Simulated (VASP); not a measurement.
# Cs3Bi2Br9 (P1) in VASP: single point with PBEsol

Aim: the single point of Cs3Bi2Br9 with PBEsol.

Everything below comes from runs of VASP 6.6.1. Logs are shortened: lines on timing, memory, paths and dates and some standing lists are left out, and cuts for length are marked.

**1. The cell of the first run**

The typed cell holds 28 atoms: a = 8.349 Å, b = 8.349 Å, c = 20.659 Å, α = 90.71°, β = 90.71°, γ = 60.17°.

**2. Single point, PBEsol**

Contents of INCAR:

```
SYSTEM = Cs3Bi2Br9
ALGO = Normal ; EDIFF = 1E-6
ENCUT = 400 ; GGA = PS
GGA_COMPAT = .FALSE. ; ISIF = 2
ISMEAR = -1 ; LASPH = .TRUE.
LCHARG = .FALSE. ; LREAL = .FALSE.
LWAVE = .FALSE. ; NBANDS = 140
NELM = 120 ; PREC = Accurate
SIGMA = 0.05
```

Contents of KPOINTS:

```
k-points
0
G
  2 2 1
  0 0 0
```

Contents of POSCAR:

```
Cs3Bi2Br9
1.0
    7.2244500000     -4.1850740000      0.0000000000
    7.2244500000      4.1850740000      0.0000000000
   -0.2973150000      0.0000000000     20.6565020000
Cs Bi Br
6 4 18
Direct
    0.5321568158      0.1721631813      0.6327450795
    0.0742807438     -0.0003415926      0.4563163695
    0.5988250313      0.6530654104      0.8247814659
   -0.0594630719      0.0217780244      0.0021736497
    0.3062334928      0.3748344303      0.1393846838
    0.7167484330      0.7056614128      0.3196233322
    0.2558352208      0.3865617025      0.9258343935
    0.7478852051      0.5536473015      0.5918184986
    0.3692091931      0.3754217475      0.4071405701
    0.5704676610      0.7255425772      0.1162442702
    0.8203332970      0.3590033420      0.1845133314
    0.1397674060      0.6438923032      0.3151888931
   -0.0682073947      0.5439920551      0.0120494748
    0.4297418117      0.6738952006      0.6739330793
    0.8851126873      0.7630120984      0.1610921346
    0.1842166087      0.2076331600      0.3460944162
    0.0479589043      0.5600884389      0.4978141991
    0.1365254242      0.1870143761      0.8633843233
    0.6346872402      0.2411936007      0.2881029905
    0.0350699426      0.7509712623      0.8735360905
    0.5972165027      0.4561437283      0.4801248537
    0.5826719970      0.2057849934      0.8683319180
    0.2926120151      0.8556606016      0.2029433638
    0.8950479951      0.2256930447      0.6405247123
    0.5066435644     -0.0104321194      0.5016725484
    0.8463054952      0.7193782294      0.6767360708
    0.4104814344      0.0776079894      0.0066516586
    0.4910898193      0.5529525248      0.0078425670
```

Potentials or basis: VASP PAW PBE potentials, release 64 (Cs_sv, Bi_d, Br).

Command:

```
$ cat potpaw_PBE.64/Cs_sv/POTCAR potpaw_PBE.64/Bi_d/POTCAR potpaw_PBE.64/Br/POTCAR > POTCAR
$ mpirun -np 1 vasp_std > vasp.out
```

OUTCAR:

```text
SYSTEM = Cs3Bi2Br9
   EDIFF = 1E-6
   ENCUT = 400
   GGA = PS
   ISIF = 2
   ISMEAR = -1
   LASPH = .TRUE.
   LREAL = .FALSE.
   NELM = 120
   PREC = Accurate

 ion  position               nearest neighbor table
   1  0.532  0.172  0.633-
   2  0.074  1.000  0.456-
   3  0.599  0.653  0.825-
   4  0.941  0.022  0.002-
   5  0.306  0.375  0.139-
   6  0.717  0.706  0.320-
   7  0.256  0.387  0.926-  18 2.65  22 2.66  27 2.80  20 2.88  13 2.96  28 3.35
   8  0.748  0.554  0.592-  26 2.59  24 2.59  14 2.89  21 2.91  17 3.21
   9  0.369  0.375  0.407-  21 2.74  16 2.83  12 2.84  17 3.00  19 3.13
  10  0.570  0.726  0.116-  23 2.71  28 2.89  15 2.93  11 3.06
  11  0.820  0.359  0.185-  10 3.06
  12  0.140  0.644  0.315-   9 2.84
  13  0.932  0.544  0.012-   7 2.96
  14  0.430  0.674  0.674-   8 2.89
  15  0.885  0.763  0.161-  10 2.93
  16  0.184  0.208  0.346-   9 2.83
  17  0.048  0.560  0.498-   9 3.00   8 3.21
  18  0.137  0.187  0.863-   7 2.65
  19  0.635  0.241  0.288-   9 3.13
  20  0.035  0.751  0.874-   7 2.88
  21  0.597  0.456  0.480-   9 2.74   8 2.91
  22  0.583  0.206  0.868-   7 2.66
  23  0.293  0.856  0.203-  10 2.71
  24  0.895  0.226  0.641-   8 2.59
  25  0.507  0.990  0.502-
  26  0.846  0.719  0.677-   8 2.59
  27  0.410  0.078  0.007-   7 2.80
  28  0.491  0.553  0.008-  10 2.89   7 3.35

  LATTYP: Found a base centered monoclinic cell.
 ALAT       =    14.4489000000
 B/A-ratio  =     0.5792930950
 C/A-ratio  =     1.4297726166
 COS(beta)  =    -0.0143917982

  Lattice vectors:

 A1 = (   7.2244500000,  -4.1850740000,   0.0000000000)
 A2 = (   7.2244500000,   4.1850740000,   0.0000000000)
 A3 = (  -0.2973150000,   0.0000000000,  20.6565020000)

Analysis of symmetry for initial positions (statically):
=====================================================================
 Subroutine PRICEL returns:
 Original cell was already a primitive cell.

 Routine SETGRP: Setting up the symmetry group for a
 base centered monoclinic supercell.

 Subroutine GETGRP returns: Found  1 space group operations
 (whereof  1 operations were pure point group operations)
 out of a pool of  4 trial point group operations.

The static configuration has the point symmetry C_1 .

Analysis of symmetry for dynamics (positions and initial velocities):
=====================================================================
 Subroutine PRICEL returns:
 Original cell was already a primitive cell.

 Routine SETGRP: Setting up the symmetry group for a
 base centered monoclinic supercell.

 Subroutine GETGRP returns: Found  1 space group operations
 (whereof  1 operations were pure point group operations)
 out of a pool of  4 trial point group operations.

The dynamic configuration has the point symmetry C_1 .

 Subroutine INISYM returns: Found  1 space group operations
 (whereof  1 operations are pure point group operations),
 and found     1 'primitive' translations

----------------------------------------------------------------------------------------

                                     Primitive cell

  volume of cell :    1249.0928

  direct lattice vectors                    reciprocal lattice vectors
     7.224450000 -4.185074000  0.000000000     0.069209421 -0.119472200  0.000996151
     7.224450000  4.185074000  0.000000000     0.069209421  0.119472200  0.000996151
    -0.297315000  0.000000000 20.656502000     0.000000000  0.000000000  0.048410907

  length of vectors
     8.349103077  8.349103077 20.658641560     0.138074411  0.138074411  0.048410907

  position of ions in fractional coordinates (direct lattice)
     0.532156816  0.172163181  0.632745079
     0.074280744  0.999658407  0.456316370
     0.598825031  0.653065410  0.824781466
     0.940536928  0.021778024  0.002173650
     0.306233493  0.374834430  0.139384684
     0.716748433  0.705661413  0.319623332
[... 20 lines left out ...]
     0.410481434  0.077607989  0.006651659
     0.491089819  0.552952525  0.007842567

  ion indices of the primitive-cell ions
   primitive index   ion index
                 1           1
                 2           2
                 3           3
                 4           4
                 5           5
                 6           6
[... 20 lines left out ...]
                27          27
                28          28

----------------------------------------------------------------------------------------

 KPOINTS: k-points

Automatic generation of k-mesh.
 Grid dimensions read from file:
 generate k-points for:    2    2    1

 Generating k-lattice:

  Cartesian coordinates                     Fractional coordinates (reciprocal lattice)
     0.034604710 -0.059736100  0.000498076     0.500000000  0.000000000  0.000000000
     0.034604710  0.059736100  0.000498076     0.000000000  0.500000000  0.000000000
     0.000000000  0.000000000  0.048410907     0.000000000  0.000000000  1.000000000

  Length of vectors
     0.069037205  0.069037205  0.048410907

  Shift w.r.t. Gamma in fractional coordinates (k-lattice)
     0.000000000  0.000000000  0.000000000

 Subroutine IBZKPT returns following result:
 ===========================================

 Found      4 irreducible k-points:

 Following reciprocal coordinates:
            Coordinates               Weight
  0.000000  0.000000  0.000000      1.000000
  0.500000 -0.000000  0.000000      1.000000
 -0.000000  0.500000  0.000000      1.000000
  0.500000  0.500000  0.000000      1.000000
   k-points           NKPTS =      4   k-points in BZ     NKDIM =      4   number of bands    NBANDS=    140
   number of dos      NEDOS =    301   number of ions     NIONS =     28
   total plane-waves  NPLWV = 408240
   dimension x,y,z NGX =    54 NGY =   54 NGZ =  140
   dimension x,y,z NGXF=   108 NGYF=  108 NGZF=  280
   ions per type =               6   4  18
   NGX,Y,Z   is equivalent  to a cutoff of  10.75, 10.75, 11.27 a.u.
   NGXF,Y,Z  is equivalent  to a cutoff of  21.50, 21.50, 22.53 a.u.
 SYSTEM =  Cs3Bi2Br9
   PREC   = accura    normal or accurate (medium, high low for compatibility)
   ISTART =      0    job   : 0-new  1-cont  2-samecut
   ICHARG =      2    charge: 1-file 2-atom 10-const
   ISPIN  =      1    spin polarized calculation?
   LNONCOLLINEAR =      F non collinear calculations
   LSORBIT =      F    spin-orbit coupling
   LASPH  =      T    aspherical Exc in radial PAW
   ENCUT  =  400.0 eV  29.40 Ry    5.42 a.u.  13.62 13.62 33.69*2*pi/ulx,y,z
   NELM   =    120;   NELMIN=  2; NELMDL= -5     # of ELM steps
   EDIFF  = 0.1E-05   stopping-criterion for ELM
   LREAL  =      F    real-space projection
   EDIFFG = 0.1E-04   stopping-criterion for IOM
   NSW    =      0    number of steps for IOM
   IBRION =     -1    ionic relax: 0-MD 1-quasi-New 2-CG
   NFREE  =      0    steps in history (QN), initial steepest desc. (CG)
   ISIF   =      2    stress and relaxation
   ISYM   =      2    0-nonsym 1-usesym 2-fastsym
   POTIM  = 0.5000    time-step for ionic-motion
   TEBEG  =    0.0;   TEEND  =   0.0 temperature during run
   PSTRESS=    0.0 pullay stress
   NELECT =     240.0000    total number of electrons
   NUPDOWN=      -1.0000    fix difference up-down
   EMIN   =  10.00;   EMAX   =-10.00  energy-range for DOS
   EFERMI =   0.00;   METHOD = LEGACY
   ISMEAR =    -1;   SIGMA  =   0.05  broadening in eV -4-tet -1-fermi 0-gaus
   EFERMI_NEDOS =   21; number of points for ismear=-14 and -15
   IALGO  =     38    algorithm
   IMIX   =      4    mixing-type and parameters
     AMIX     =   0.40;   BMIX     =  1.00
     AMIX_MAG =   1.60;   BMIX_MAG =  1.00
  volume/ion in A,a.u.               =      44.61       301.05
  Fermi-wavevector in a.u.,A,eV,Ry     =   0.944670  1.785168 12.141871  0.892402
  Thomas-Fermi vector in A             =   2.072498
   LORBIT       =      0    0 simple, 1 ext, 2 COOP (PROOUT), +10 PAW based schemes
   GGA     = PS    functional components
   LHFCALC =     F    Hartree Fock is set to
   AEXX    =    0.0000 exact exchange contribution
   IVDW    =     0    specifies the selected vdW correction
   LEPSILON=     F    determine dielectric tensor
   LRPA    =     F    only Hartree local field effects (RPA)
 non-spin polarized calculation
  energy-cutoff  :      400.00
  volume of cell :     1249.09
 maximum number of plane-waves:     22737
   NGX = 27   NGY = 27   NGZ = 67

 number of electron     239.9999981 magnetization

 Free energy of the ion-electron system (eV)
  ---------------------------------------------------
  ext. energy  EPLUGINS =         0.00000000
  ---------------------------------------------------
  free energy    TOTEN  =       -86.45477272 eV

  energy without entropy =      -86.45477119  energy(sigma->0) =      -86.45477195

 E-fermi :   0.6203     XC(G=0):  -7.2842

 val. band max:       -0.0901613039   @ k =   0.5000  -0.0000   0.0000
 cond. band min:       1.2814928301   @ k =   0.0000   0.0000   0.0000
 fundamental gap:      1.3716541340
 Fermi energy:         0.6203147493

 k-point     1 :       0.0000    0.0000    0.0000
  band No.  band energies     occupation
      1     -23.6086      2.00000
      2     -23.5704      2.00000
      3     -23.5395      2.00000
      4     -23.5298      2.00000
      5     -23.5075      2.00000
      6     -23.1940      2.00000
[... 124 lines left out ...]
    131       3.4716      0.00000
    132       3.9973      0.00000

 k-point     2 :       0.5000   -0.0000    0.0000
  band No.  band energies     occupation
      1     -23.6086      2.00000
      2     -23.5704      2.00000
      3     -23.5395      2.00000
      4     -23.5298      2.00000
      5     -23.5075      2.00000
      6     -23.1940      2.00000
[... 124 lines left out ...]
    131       3.8858      0.00000
    132       4.0158      0.00000

 k-point     3 :      -0.0000    0.5000    0.0000
  band No.  band energies     occupation
      1     -23.6086      2.00000
      2     -23.5704      2.00000
      3     -23.5395      2.00000
      4     -23.5298      2.00000
      5     -23.5075      2.00000
      6     -23.1940      2.00000
[... 124 lines left out ...]
    131       3.7909      0.00000
    132       4.0153      0.00000

 k-point     4 :       0.5000    0.5000    0.0000
  band No.  band energies     occupation
      1     -23.6086      2.00000
      2     -23.5704      2.00000
      3     -23.5395      2.00000
      4     -23.5298      2.00000
      5     -23.5075      2.00000
      6     -23.1940      2.00000
[... 124 lines left out ...]
    131       3.9646      0.00000
    132       4.2566      0.00000
 [bands above 132 left out]

------------------------ aborting loop because EDIFF is reached ----------------------------------------

  FORCE on cell =-STRESS in cart. coord.  units (eV):
  Direction    XX          YY          ZZ          XY          YZ          ZX
  --------------------------------------------------------------------------------------
  -------------------------------------------------------------------------------------
  Total        1.7662994     -8.0960893     -2.1031128      0.6105455      1.0196156      5.1232017
  in kB        2.2655841    -10.3846333     -2.6976055      0.7831300      1.3078332      6.5713913
  external PRESSURE =      -3.6055516 kB  Pullay stress =       0.0000000 kB

 VOLUME and BASIS-vectors are now :
 -----------------------------------------------------------------------------
  energy-cutoff  :      400.00
  volume of cell :     1249.09
      direct lattice vectors                 reciprocal lattice vectors
     7.224450000 -4.185074000  0.000000000     0.069209421 -0.119472200  0.000996151
     7.224450000  4.185074000  0.000000000     0.069209421  0.119472200  0.000996151
    -0.297315000  0.000000000 20.656502000     0.000000000  0.000000000  0.048410907

 POSITION                                       TOTAL-FORCE (eV/Angst)
 -----------------------------------------------------------------------------------
      4.90020     -1.50660     13.07030        -0.115654      0.563132      0.521094
      7.62295      3.87277      9.42590        -0.214936     -0.035481      0.121664
      8.79900      0.22700     17.03710         0.145676     -0.089256      0.471565
      6.95155     -3.84507      0.04490         0.101761      0.189749      0.279734
      4.87890      0.28710      2.87920        -0.020024      0.019301      0.316752
     10.18110     -0.04640      6.60230        -0.263637      0.140655     -0.002275
[... 20 lines left out ...]
      3.52420     -1.39310      0.13740        -0.322072     -0.652133      0.790238
      7.54030      0.25890      0.16200        -0.296007      0.204559      0.215620
 -----------------------------------------------------------------------------------
    total drift:                                0.000830     -0.000477     -0.002782

  FREE ENERGIE OF THE ION-ELECTRON SYSTEM (eV)
  ---------------------------------------------------
  free  energy   TOTEN  =       -86.4547727156 eV

  energy  without entropy=      -86.4547711863  energy(sigma->0) =      -86.45477195
```

It took 22 min on 1 thread of Intel Xeon 8259CL, shared host; peak memory 1 GiB.

Results:

* Free energy: -86.4548 eV
* Pressure: -0.4 GPa
* Largest force: 2.559 eV/Å
* Band gap on the k mesh: 1.37 eV

Forces on the atoms (eV/Å):
```
Cs  -0.116  0.563  0.521
Cs  -0.215 -0.035  0.122
Cs   0.146 -0.089  0.472
Cs   0.102  0.190  0.280
Cs  -0.020  0.019  0.317
Cs  -0.264  0.141 -0.002
Bi  -0.021  1.100  0.659
Bi   0.137  1.247 -0.511
Bi  -1.542  0.015 -2.042
Bi   0.477 -1.605 -0.045
Br   0.431  1.093 -0.986
Br   0.592 -0.444  0.741
Br  -0.060 -0.124 -0.043
Br   0.074 -0.335 -0.778
Br  -0.266  0.861  0.143
Br   0.239 -0.145  0.016
Br  -0.115 -0.092  0.138
Br  -0.354  0.173 -0.475
Br  -0.627  0.543  1.503
Br  -0.067 -0.444 -0.529
Br   0.464 -0.167  0.118
Br   0.556 -0.529 -0.697
Br   0.272 -0.298 -0.362
Br   0.134 -0.908  0.235
Br  -0.156 -0.114 -0.576
Br   0.817 -0.166  0.777
Br  -0.322 -0.652  0.790
Br  -0.296  0.205  0.216
```

Caveat: the k points lie up to 0.43 Å⁻¹ apart; the atoms stand as in a frame of molecular dynamics; the PAW data sets were made with another functional, which shifts forces and pressure a little; spin-orbit coupling is left out, which moves the levels of the heavy elements.
